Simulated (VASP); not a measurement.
Here is a VASP 6.6.1 calculation.

File INCAR:

```
SYSTEM = NaGa4
PREC = Accurate
ENCUT = 500
EDIFF = 1E-7
ISMEAR = 0
SIGMA = 0.1
LREAL = .False.
LASPH = .True.
NELM = 60
ALGO = Normal
ISIF = 2
LWAVE = .False.
LCHARG = .True.
GGA = PE
LELF = .True.
LVHAR = .True.
NBANDS = 14
```

File KPOINTS:

```
regular mesh
0
Gamma
  9 9 9
  0 0 0
```

Contents of POSCAR:

```
NaGa4
6.342
   -0.332939135919      0.332939135919      0.882213812677
    0.332939135919     -0.332939135919      0.882213812677
    0.332939135919      0.332939135919     -0.882213812677
Ga Na
4 1
Direct
    0.2500000000      0.7500000000      0.5000000000
    0.7500000000      0.2500000000      0.5000000000
    0.6190000000      0.6190000000      0.0000000000
    0.3810000000      0.3810000000      0.0000000000
    0.0000000000      0.0000000000      0.0000000000
```

Potentials or basis: VASP PAW PBE potentials, release 64 (Ga, Na).

Run with:

```sh
$ cat potpaw_PBE.64/Ga/POTCAR potpaw_PBE.64/Na/POTCAR > POTCAR
$ mpirun -np 1 vasp_std > vasp.out
```

(1) Estimate the pressure.

(2) Predict the largest force.

(3) Estimate the band gap on the k mesh.

Results:

(1) 3.2 GPa.

(2) 1.282 eV/Å.

(3) none (metal or under the smearing width).

Caveat: forces of over 1 eV/Å show positions far from the minimum, so gaps and moduli don't describe the material at rest.

The PBE single point behind this (5 atoms in its input) took 1.8 min on one MPI rank of Intel Xeon 6975P-C (Granite Rapids). The host was shared with other jobs, which can slow a run.
